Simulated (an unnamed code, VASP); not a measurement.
# K27HBr26 (H_Br): VASP beside the unnamed code

One calculation is typed for both programs; each brings its own data sets. How far apart do they land? Of the first pair: The structure shown is the start of the unnamed-code relaxation below; VASP solves that cell, so the two are compared at the walk's first step.

Main program and level: unnamed code; plane waves, with VASP 6.6.1 beside it; HSE06.

### Step 1. Starting point

The cell holds 54 atoms: 27 K, 26 Br and 1 H. Cell: a = 13.895 Å, b = 13.895 Å, c = 13.895 Å, α = 60.0°, β = 60.0°, γ = 60.0°. It derives from KBr (KBr (Fm-3m)). Nearest the centre at fractional (0.500, 0.500, 0.500): H54 at 0.01 Å, K17 at 3.12 Å, K18 at 3.12 Å, K26 at 3.13 Å, K23 at 3.13 Å, K15 at 3.13 Å, K24 at 3.13 Å, Br48 at 4.61 Å.

Coordinates:

```xyz
54
Lattice="0.0000 9.8249 9.8249 9.8249 0.0000 9.8249 9.8249 9.8249 0.0000" Properties=species:S:1:pos:R:3 pbc="T T T"
K     9.8232    9.8242   19.6472
K    13.0931    3.2728    9.8231
K    16.3742    6.5540    9.8214
K     3.2731    9.8255   13.0926
K     6.5462    3.2793    3.2736
K     9.8240    6.5535    3.2719
K     6.5502    0.0048    6.5521
K     9.8230    3.2764    6.5482
K    13.0977    6.5532    6.5468
K     9.8234    3.2745   13.0958
K    13.0991    6.5497   13.0962
K    16.3760    9.8275   13.0956
K     3.2736    3.2774    6.5426
K     6.5480    6.5501    6.5465
K     9.8234    9.8277    6.6967
K     6.5515    3.2746    9.8236
K     9.8240    6.7065    9.8228
K    12.9447    9.8284    9.8229
K     9.8203    6.5549   16.3718
K    13.0964    9.8254   16.3748
K    16.3675   13.1042   16.3690
K     3.2710    6.5501    9.8202
K     6.6975    9.8269    9.8199
K     9.8234   12.9568    9.8184
K     6.5471    6.5519   13.0966
K     9.8258    9.8274   12.9499
K    13.0994   13.1036   13.0985
Br    3.2761    3.2771    3.2726
Br    6.5467    6.5489    3.2749
Br    9.8247    9.8261    3.3071
Br    6.5453    3.2794    6.5477
Br    9.8206    6.5657    6.5605
Br   13.0830    9.8283    6.5594
Br    9.8225    3.3146    9.8222
Br   13.0859    6.5637    9.8219
Br   16.3350    9.8252    9.8225
Br    3.2743    6.5483    6.5435
Br    6.5624    9.8289    6.5594
Br    9.8220   13.0910    6.5595
Br    6.5608    6.5664    9.8234
Br   13.0865   13.0883    9.8220
Br    9.8237    6.5628   13.0836
Br   13.0869    9.8274   13.0856
Br   16.3699   13.1029   13.0969
Br    3.3111    9.8243    9.8220
Br    6.5592   13.0887    9.8199
Br    9.8214   16.3374    9.8204
Br    6.5645    9.8285   13.0845
Br    9.8216   13.0896   13.0824
Br   13.0989   16.3729   13.0997
Br    9.8229    9.8270   16.3332
Br   13.0980   13.1027   16.3698
Br   16.3693   16.3765   16.3681
H     9.8331    9.8228    9.8129
```

### Step 2. The unnamed code: relaxation, HSE06

The unnamed code runs on its PAW soft_1 files.

The two programs are compared at the cell with which this relaxation starts, whose forces are those of its first step.

The input, input.yaml:

```yaml
crystal:
  checkpoint: "../q0.relax.run"
  host: checkpoint
basis:
  ecutwfc: 420
  xc_grid: 2
hamiltonian:
  xc: hse06
  pseudopotentials: { kind: paw, paw: { folder: soft_1 } }
kpoints:
  mp_grid: { grid: [1, 1, 1] }
scf:
  occupations: { method: fixed }
  max_iter: 100
output:
  forces: true
  charged_corrections:
    epsilon: 2.62
    static_epsilon: 5.31
    defect_position: [0.5, 0.5, 0.5]
relax:
  f_tol: 0.03
  max_steps: 40
  escape_saddle: false
checkpoint:
  read: "../q0.relax.run"
  write: "../q0.hrelax.run"
  compress: false
  write_wavefunctions: true
  write_every: 100000
```

Run with:

```bash
$ dft run input.yaml --threads 4 --pin off --max-ram 14131MiB --backend cpu --events-out ev --progress --plain --runs-dir out
```

Numbers of over 12 decimals in the logs are rounded to 6 here.

The program printed:

```text
Warning: checkpoint.read: hamiltonian.xc differs: saved pbesol, current hse06; the SCF iterates under this deck's functional from the saved state
crystal.checkpoint: the structure is that of <dir>, a `relax` run, at its step 3: its result, under pbesol at a charge of 0 e; 54 atoms read, 0 with a starting moment; this deck's functional is hse06; crystal.structure_sha256 for this input is
Engine: dft, aarch64-unknown-linux-gnu
Pseudopotentials: kind: paw
Pseudopotential: K, paw, valence charge 9, recommended cutoff 420 eV (normal), soft_1/K.paw
Pseudopotential: Br, paw, valence charge 7, recommended cutoff 420 eV (normal), soft_1/Br.paw
Pseudopotential: H, paw, valence charge 1, recommended cutoff 420 eV (normal), soft_1/H.paw
Functional definition: HSE06
  parameter a = 0.25
  parameter omega = 0.11/bohr
  exchange = pbe_x - a*pbe_x_sr(omega) + a*exact_x_sr(omega)
  correlation = pbe_c
davidson cushion auto → on  (no smearing: the cushion is to keep the highest requested band from converging to the state above it; pin scf.eigensolver.cushion to override)
Crystal: 54 atoms, lattice volume = 1896.768 Å³
Basis set: ecut = 420 eV, 37117 PW (Γ), exchange–correlation on 192×192×192 points (8 copies of the dense FFT grid, shifted against one another)
Bands: 267, of which v1, the nominal top of the filled ones, is band 213 counted from 1 (212 counted from 0)
Symmetry: 1 space group operations
Space group: P1 (ITA 1), of the structure as read, at distance tolerance 1.2e-4 Å
k-points: 1
Non-local potential: K, projectors of the file, l = 0: 3, l = 1: 2, l = 2: 2
Non-local potential: Br, projectors of the file, l = 0: 2, l = 1: 2, l = 2: 2
Non-local potential: H, projectors of the file, l = 0: 2, l = 1: 1
PAW form: soft (Blöchl's): semilocal exchange-correlation on the pseudo side does not see the compensation charge
PAW frozen core: K, regenerated for the run's functional, and the local potential with it (the file was generated under x = pbe(κ = 0.804, μ = 0.219515), c = pbe(β = 0.066725))
PAW frozen core: Br, regenerated for the run's functional, and the local potential with it (the file was generated under x = pbe(κ = 0.804, μ = 0.219515), c = pbe(β = 0.066725))
PAW one-centre angular grid: K, 110 points (default); XC on 64 Gauss nodes
PAW one-centre angular grid: Br, 110 points (default); XC on 64 Gauss nodes
PAW one-centre angular grid: H, 110 points (default); XC on 64 Gauss nodes
Initial density: read from a saved state, or passed on in memory by an earlier SCF of this step, an earlier step, the calling program or the single point that the run made first
Initial wavefunctions: pseudopotential atomic-orbital guess
Functional: x = pbe(κ = 0.804, μ = 0.219515), c = pbe(β = 0.066725), warm-up for x = pbe(κ = 0.804, μ = 0.219515) + 0.25 (exact − pbe) at short range (hse, ω = 0.207870 Å⁻¹), c = pbe(β = 0.066725); HSE06 as pw.x's `hse` composes it (authors' and Libxc's form: `xc: wpbeh`)
iter 1 solved again at ethr=1.46e-5 eV; its pass at ethr=1.00e-1 eV (dr2=6.22e-2 eV) is discarded
SCF iter   1: F=—  HF=-113990.723375 eV  |F-HF|=—  |Δ(HF+E_count)|=         —  Δρ=2.03e-3  dr2=5.46e-2  ethr=1.46e-5  ⟨swp⟩=18.0  Hψ=2903  notcnv=0  reapply=1
preconditioner: auto → none  [insulator: Δε(μ)=3.402 eV  Ē_g=13.836 eV  n_scr=330 (ndim 8)  ℏωp=16.4 eV  f_vac=0.052]
SCF iter   2: F=—  HF=-113990.713104 eV  |F-HF|=—  |Δ(HF+E_count)|=   1.03e-2  Δρ=8.17e-4  dr2=6.87e-3  ethr=1.28e-5  ⟨swp⟩=5.0  Hψ=632  notcnv=0
iter 3 solved again at ethr=1.20e-7 eV; its pass at ethr=1.61e-6 eV (dr2=5.11e-4 eV) is discarded
SCF iter   3: F=—  HF=-113990.713583 eV  |F-HF|=—  |Δ(HF+E_count)|=   4.79e-4  Δρ=2.12e-4  dr2=5.11e-4  ethr=1.20e-7  ⟨swp⟩=7.0  Hψ=1352  notcnv=0
SCF iter   4: F=—  HF=-113990.713687 eV  |F-HF|=—  |Δ(HF+E_count)|=   1.04e-4  Δρ=3.38e-5  dr2=6.88e-5  ethr=1.20e-7  ⟨swp⟩=6.0  Hψ=781  notcnv=0
SCF iter   5: F=—  HF=-113990.713674 eV  |F-HF|=—  |Δ(HF+E_count)|=   1.35e-5  Δρ=9.78e-6  dr2=2.61e-6  ethr=1.61e-8  ⟨swp⟩=5.0  Hψ=786  notcnv=0
SCF iter   6: F=—  HF=-113990.713675 eV  |F-HF|=—  |Δ(HF+E_count)|=   9.63e-7  Δρ=4.55e-6  dr2=1.52e-7  ethr=6.14e-10  ⟨swp⟩=8.0  Hψ=827  notcnv=0
SCF iter   7: F=-113990.713675 eV  HF=-113990.713675 eV  |F-HF|=1.25e-8  |Δ(HF+E_count)|=   4.87e-7  Δρ=1.09e-6  dr2=3.63e-8  ethr=3.56e-11  ⟨swp⟩=9.0  Hψ=1004  notcnv=0
SCF 1 converged in 7 iterations: F = -113990.713675 eV  dr2 = 3.63e-8
  greatest PAW one-centre occupation: 0.987 electrons in one spin orbital (limit 2), on the K atom at site 52 (counted from 0), in its partial waves of l = 0
Initial density: handed on by an earlier stage of this run
Initial wavefunctions: those handed on with the density
[...]
atom  27  K     -0.00564209     0.00069834    -0.00144856
  atom  28  H     -0.00426215     0.00105366     0.00469969
  atom  29  K      0.00016989     0.00091250     0.02579671
  atom  30  Br    -0.00223937    -0.00024545    -0.00156464
  atom  31  K     -0.00085443    -0.00048961    -0.00211613
  atom  32  Br    -0.00086221     0.00499104    -0.00138370
  atom  33  K     -0.00019314     0.02262895    -0.00235177
  atom  34  Br    -0.00226006    -0.00173032    -0.00188562
  atom  35  K     -0.02412435    -0.00341384    -0.00206246
  atom  36  Br     0.00284523     0.00243333     0.00329088
  atom  37  K      0.00246072     0.00004332     0.00207092
  atom  38  Br     0.00693106    -0.00041054    -0.00141367
  atom  39  K     -0.00044632     0.00020842    -0.00010486
  atom  40  Br     0.00230523    -0.00140537     0.00188717
  atom  41  K      0.00286969     0.00261251    -0.00113878
  atom  42  Br     0.00257186    -0.00470348     0.00188096
  atom  43  K     -0.00145005     0.00369570     0.00176340
  atom  44  Br    -0.00137540    -0.00156790    -0.00213116
  atom  45  K      0.02542518     0.00167963     0.00278920
  atom  46  Br     0.00241597    -0.00226916    -0.00123007
  atom  47  K     -0.00096321    -0.02861324     0.00372735
  atom  48  Br     0.00181201     0.00351737    -0.00240254
  atom  49  K     -0.00241393    -0.00268371     0.00420570
  atom  50  Br     0.00094230     0.00110372    -0.00481352
  atom  51  K     -0.00079957    -0.00094197    -0.02635361
  atom  52  Br    -0.00052670     0.00178830     0.00145551
  atom  53  K     -0.00003856    -0.00019577     0.00081511
  atom  54  Br     0.00027859     0.00043751     0.00146832
  max |Σ_I F_I| component: 1.20e-4 eV/Å
--- Band table (eV) ---
  k-point 0: bands = [... 209 lower, 0.2532, 0.2534, 0.2534, 1.7303, 6.0031, 7.4536, 7.4545, 7.4550, ... 25 higher]
  guard bands above this table: 25 of the run's 267 bands. The solve was not asked for them (output.publish_guard_bands: true or output.eigenvalues: true publishes all)
--- Relaxed structure (1 steps of the walk, 1 accepted, 0 SCFs on fresh bases) ---
  F+E_penalty+E_count = -114067.25270580 eV   max|allowed force component| = 2.861e-2 eV/Å
  atoms:
    - { symbol: K, position: [-7.935282977401456e-5, -0.000183832, 7.737758694015935e-6] }
    - { symbol: Br, position: [0.166596, 0.166492, 0.166959] }
    - { symbol: K, position: [0.000139775, -0.000323492, 0.332970] }
    - { symbol: Br, position: [0.166779, 0.166552, 0.499788] }
    - { symbol: K, position: [5.973219498437926e-5, -0.000418324, 0.667025] }
    - { symbol: Br, position: [0.168379, 0.168230, 0.831746] }
    - { symbol: K, position: [-0.000239181, 0.332838, 0.000300471] }
    - { symbol: Br, position: [0.167019, 0.499424, 0.166766] }
    - { symbol: K, position: [0.000341455, 0.332848, 0.333438] }
    - { symbol: Br, position: [0.168228, 0.499514, 0.500044] }
    - { symbol: K, position: [7.233027263306435e-5, 0.332944, 0.666961] }
    - { symbol: Br, position: [0.168178, 0.499448, 0.832170] }
    - { symbol: K, position: [0.000339467, 0.666549, 0.000148409] }
    - { symbol: Br, position: [0.168673, 0.831057, 0.168698] }
    - { symbol: K, position: [8.021353106796303e-5, 0.666412, 0.333394] }
    - { symbol: Br, position: [0.167923, 0.831774, 0.500141] }
    - { symbol: K, position: [0.000113539, 0.666230, 0.666882] }
    - { symbol: Br, position: [0.168584, 0.831168, 0.831449] }
    - { symbol: K, position: [0.333183, -0.000260805, 0.000105476] }
    - { symbol: Br, position: [0.499622, 0.166386, 0.166880] }
    - { symbol: K, position: [0.333179, -0.000214822, 0.333468] }
    - { symbol: Br, position: [0.500052, 0.167583, 0.500357] }
    - { symbol: K, position: [0.333189, -0.000286091, 0.667072] }
    - { symbol: Br, position: [0.500180, 0.167456, 0.832251] }
    - { symbol: K, position: [0.333157, 0.332766, 0.000426937] }
    - { symbol: Br, position: [0.500204, 0.499639, 0.168134] }
    - { symbol: K, position: [0.333266, 0.333047, 0.333421] }
    - { symbol: H, position: [0.498866, 0.499915, 0.500921] }
    - { symbol: K, position: [0.341018, 0.340585, 0.659263] }
    - { symbol: Br, position: [0.499943, 0.499758, 0.832216] }
    - { symbol: K, position: [0.333167, 0.666703, 0.000124642] }
    - { symbol: Br, position: [0.499889, 0.831794, 0.168085] }
    - { symbol: K, position: [0.341238, 0.658544, 0.341368] }
    - { symbol: Br, position: [0.500062, 0.831820, 0.500197] }
    - { symbol: K, position: [0.341303, 0.658495, 0.659050] }
    - { symbol: Br, position: [0.500251, 0.832778, 0.833389] }
    - { symbol: K, position: [0.666996, -0.000638402, 0.000171554] }
    - { symbol: Br, position: [0.831314, 0.168389, 0.168623] }
    - { symbol: K, position: [0.666865, -0.00020579, 0.333189] }
    - { symbol: Br, position: [0.832041, 0.167453, 0.500157] }
    - { symbol: K, position: [0.666962, -0.000891279, 0.666811] }
    - { symbol: Br, position: [0.831373, 0.168164, 0.831481] }
    - { symbol: K, position: [0.666635, 0.332882, 4.46045104852133e-5] }
    - { symbol: Br, position: [0.831992, 0.499776, 0.168375] }
    - { symbol: K, position: [0.659000, 0.340487, 0.341203] }
    - { symbol: Br, position: [0.832093, 0.499464, 0.500200] }
    - { symbol: K, position: [0.659129, 0.340205, 0.659647] }
    - { symbol: Br, position: [0.833273, 0.500043, 0.833195] }
    - { symbol: K, position: [0.666742, 0.666254, 0.000122999] }
    - { symbol: Br, position: [0.831424, 0.831005, 0.168789] }
    - { symbol: K, position: [0.659120, 0.658950, 0.341139] }
    - { symbol: Br, position: [0.833321, 0.832836, 0.500304] }
    - { symbol: K, position: [0.666813, 0.666385, 0.666896] }
    - { symbol: Br, position: [0.833360, 0.832619, 0.833480] }
```

Run time: 2.6 min. Hardware: 4 threads of Arm Neoverse V1, shared host; peak memory 3.5 GiB.

Reading the cycles: dr2 is the Hartree energy of the density residual (eV), the measure of convergence; HF is the Harris–Foulkes estimate of the energy, which meets the free energy F at convergence.

### Step 3. VASP: single point, HSE06, start cell, pair 1

The same cell, functional and mesh now go to VASP, with its own data sets.

Lines of VASP's logs that name or quote its potential files are left out.

The run reads the wave functions of an earlier VASP run, which isn't shown here.

The input, INCAR:

```
SYSTEM = K27HBr26
PREC = Accurate
ENCUT = 400
EDIFF = 1E-06
NELM = 100
ISMEAR = 0
SIGMA = 0.01
LREAL = Auto
ALGO = Normal
LHFCALC = .TRUE.
AEXX = 0.25
GGA = PE
HFSCREEN = 0.208
LASPH = .TRUE.
NBANDS = 250
PRECFOCK = Fast
LORBIT = 11
LWAVE = .FALSE.
LCHARG = .FALSE.
ISIF = 2
```

The input, POSCAR:

```
K27HBr26
1.0
    0.0000000000      9.8248977417      9.8248977417
    9.8248977417      0.0000000000      9.8248977417
    9.8248977417      9.8248977417      0.0000000000
K Br H
27 26 1
Direct
    0.9999206099      0.9998161813      0.0000077354
    0.0001397979      0.9996764852      0.3329703358
    0.0000597462      0.9995816750      0.6670246523
    0.9997608118      0.3328379680      0.0003004611
    0.0003414794      0.3328481462      0.3334379742
    0.0000723672      0.3329439233      0.6669609366
    0.0003394437      0.6665490239      0.0001483985
    0.0000802044      0.6664121268      0.3333942079
    0.0001135381      0.6662301911      0.6668824116
    0.3331828571      0.9997391830      0.0001054973
    0.3331787349      0.9997851377      0.3334676946
    0.3331893202      0.9997138902      0.6670719810
    0.3331573097      0.3327658553      0.0004269256
    0.3332663694      0.3330473340      0.3334208748
    0.3410180531      0.3405853769      0.6592632993
    0.3331667246      0.6667025115      0.0001246832
    0.3412375465      0.6585441569      0.3413682349
    0.3413025853      0.6584951997      0.6590500146
    0.6669964586      0.9993616219      0.0001715031
    0.6668645488      0.9997941963      0.3331889131
    0.6669620562      0.9991086930      0.6668107060
    0.6666353353      0.3328820397      0.0000445806
    0.6589998359      0.3404868008      0.3412027370
    0.6591294047      0.3402045587      0.6596471709
    0.6667421048      0.6662540590      0.0001230547
    0.6591203461      0.6589495555      0.3411385124
    0.6668127417      0.6663850528      0.6668963049
    0.1665960851      0.1664917583      0.1669585316
    0.1667787842      0.1665517080      0.4997877463
    0.1683789535      0.1682295372      0.8317464685
    0.1670193465      0.4994242311      0.1667662141
    0.1682283158      0.4995142066      0.5000442884
    0.1681781372      0.4994475392      0.8321701879
    0.1686732568      0.8310570466      0.1686979899
    0.1679231727      0.8317740515      0.5001411851
    0.1685842483      0.8311683454      0.8314490608
    0.4996222484      0.1663857012      0.1668795486
    0.5000522274      0.1675826093      0.5003566581
    0.5001805239      0.1674564503      0.8322508503
    0.5002040356      0.4996391442      0.1681343199
    0.4999429133      0.4997583821      0.8322160917
    0.4998888161      0.8317940517      0.1680846502
    0.5000617441      0.8318201079      0.5001969109
    0.5002506010      0.8327781332      0.8333893355
    0.8313138431      0.1683894880      0.1686232817
    0.8320413316      0.1674528370      0.5001570631
    0.8313733348      0.1681640912      0.8314814276
    0.8319918146      0.4997759396      0.1683749331
    0.8320934950      0.4994635699      0.5001999643
    0.8332726421      0.5000429144      0.8331949823
    0.8314243277      0.8310047814      0.1687894412
    0.8333208869      0.8328364035      0.5003039858
    0.8333604293      0.8326189458      0.8334800234
    0.4988660064      0.4999149741      0.5009210914
```

The input, KPOINTS:

```
Automatic mesh
0
Gamma
1 1 1
0 0 0
```

The projector-augmented-wave data sets are K_sv, Br and H (PBE family, release 64).

Run with:

```bash
$ export OMP_NUM_THREADS=3
$ mpirun -np 1 vasp_gam
```

The program printed:

```text
[banner, memory and clock lines left out]
running    1 mpi-ranks, on    1 nodes
[...]
Offloading initialized ...    1 GPUs detected
[...]
LDA part: xc-table for (Slater+PW92), standard interpolation
 found WAVECAR, reading the header
 POSCAR, INCAR and KPOINTS ok, starting setup
[...]
reading WAVECAR
 the WAVECAR file was read successfully
 initial charge from wavefunction
 entering main loop
       N       E                     dE             d eps       ncg     rms          rms(c)
DAV:   1    -0.191387051821E+03   -0.19139E+03   -0.47590E+00   536   0.535E+00    0.568E+00
DAV:   2    -0.191449585421E+03   -0.62534E-01   -0.30418E-01   624   0.782E-01    0.385E+00
DAV:   3    -0.191441252555E+03    0.83329E-02   -0.16064E-02   616   0.255E-01    0.217E+00
DAV:   4    -0.191438788784E+03    0.24638E-02   -0.59682E-03   632   0.142E-01    0.122E+00
DAV:   5    -0.191438296767E+03    0.49202E-03   -0.11694E-03   656   0.575E-02    0.700E-01
DAV:   6    -0.191438166374E+03    0.13039E-03   -0.29252E-04   712   0.270E-02    0.410E-01
DAV:   7    -0.191438129415E+03    0.36960E-04   -0.50403E-05   608   0.147E-02    0.243E-01
DAV:   8    -0.191438122583E+03    0.68314E-05   -0.20186E-05   544   0.945E-03    0.145E-01
DAV:   9    -0.191438123469E+03   -0.88563E-06   -0.91531E-06   472   0.666E-03
   1 F= -.19143812E+03 E0= -.19143812E+03  d E =-.247060E-17
```

OUTCAR, selected parts (step 3):

```text
  Total        8.5296363      8.5370819      8.5481254      0.0936426      0.0884077      0.0900279
  in kB        7.2048838      7.2111731      7.2205014      0.0790988      0.0746770      0.0760455
  external PRESSURE =       7.2121861 kB  Pullay stress =       0.0000000 kB

 POSITION                                       TOTAL-FORCE (eV/Angst)
 -----------------------------------------------------------------------------------
      9.82317      9.82419     19.64721        -0.000907      0.003135     -0.002385
     13.09312      3.27277      9.82309         0.001730      0.001324     -0.003734
     16.37424      6.55404      9.82137        -0.000101     -0.000663      0.000105
      3.27305      9.82550     13.09265        -0.000488     -0.000359      0.002429
      6.54619      3.27935      3.27355        -0.000262      0.000269      0.000121
      9.82396      6.55353      3.27185        -0.002584      0.001473     -0.004618
      6.55023      0.00479      6.55211        -0.002072     -0.002475     -0.003865
      9.82299      3.27635      6.54822        -0.002039     -0.001646      0.001459
     13.09769      6.55317      6.54676         0.001083     -0.004236     -0.002320
      9.82337      3.27452     13.09582        -0.001215     -0.001476     -0.002962
     13.09907      6.54973     13.09623         0.003106     -0.000248      0.003057
     16.37600      9.82746     13.09564         0.000557     -0.002383     -0.002483
      3.27359      3.27743      6.54263         0.001128      0.002648      0.002447
      6.54798      6.55013      6.54646        -0.005867      0.001095     -0.001622
[...]
-----------------------------------------------------------------------------------
    total drift:                                0.015659     -0.015405      0.016004

  FREE ENERGIE OF THE ION-ELECTRON SYSTEM (eV)
  ---------------------------------------------------
  free  energy   TOTEN  =      -191.4381234689 eV

  energy  without entropy=     -191.4381234689  energy(sigma->0) =     -191.43812347

[... 3 further parts left out ...]
[key lines of the parts left out:]
E-fermi :  -1.0655
```

The run ends at a pressure of 0.72 GPa, with forces up to 0.030 eV/Å.

### Step 4. Comparison

Known differences besides the potentials themselves: exact exchange at q = 0 is treated differently, which shows on coarse meshes; VASP keeps PBE cores, the unnamed code makes them for the functional; fixed occupations in the unnamed code, narrow Gaussian smearing in VASP; the cutoff is 420 eV in the unnamed code and 400 eV in VASP (PREC = Accurate, projectors in real space); VASP takes a coarser grid for exact exchange (PRECFOCK = Fast). Total energies have different zeros and are not compared.

The largest component of a force difference here is 9 meV/Å.

(Continued in part 2 of 2.)

[Lines on the potential files, build, host, timing and source positions are cut from VASP's logs without a mark.]

[Logs are printed without paths, hosts, clocks, repeated set-up lines and the standing remarks that a program may print on its own settings, such as how far it seeks lower states.]

[Hosts, paths, dates, database ids (printed as entryN), source tags and the programs' standing remarks are cut or masked in the printed files.]

[VASP runs that did not converge can be left out without a line of their own.]
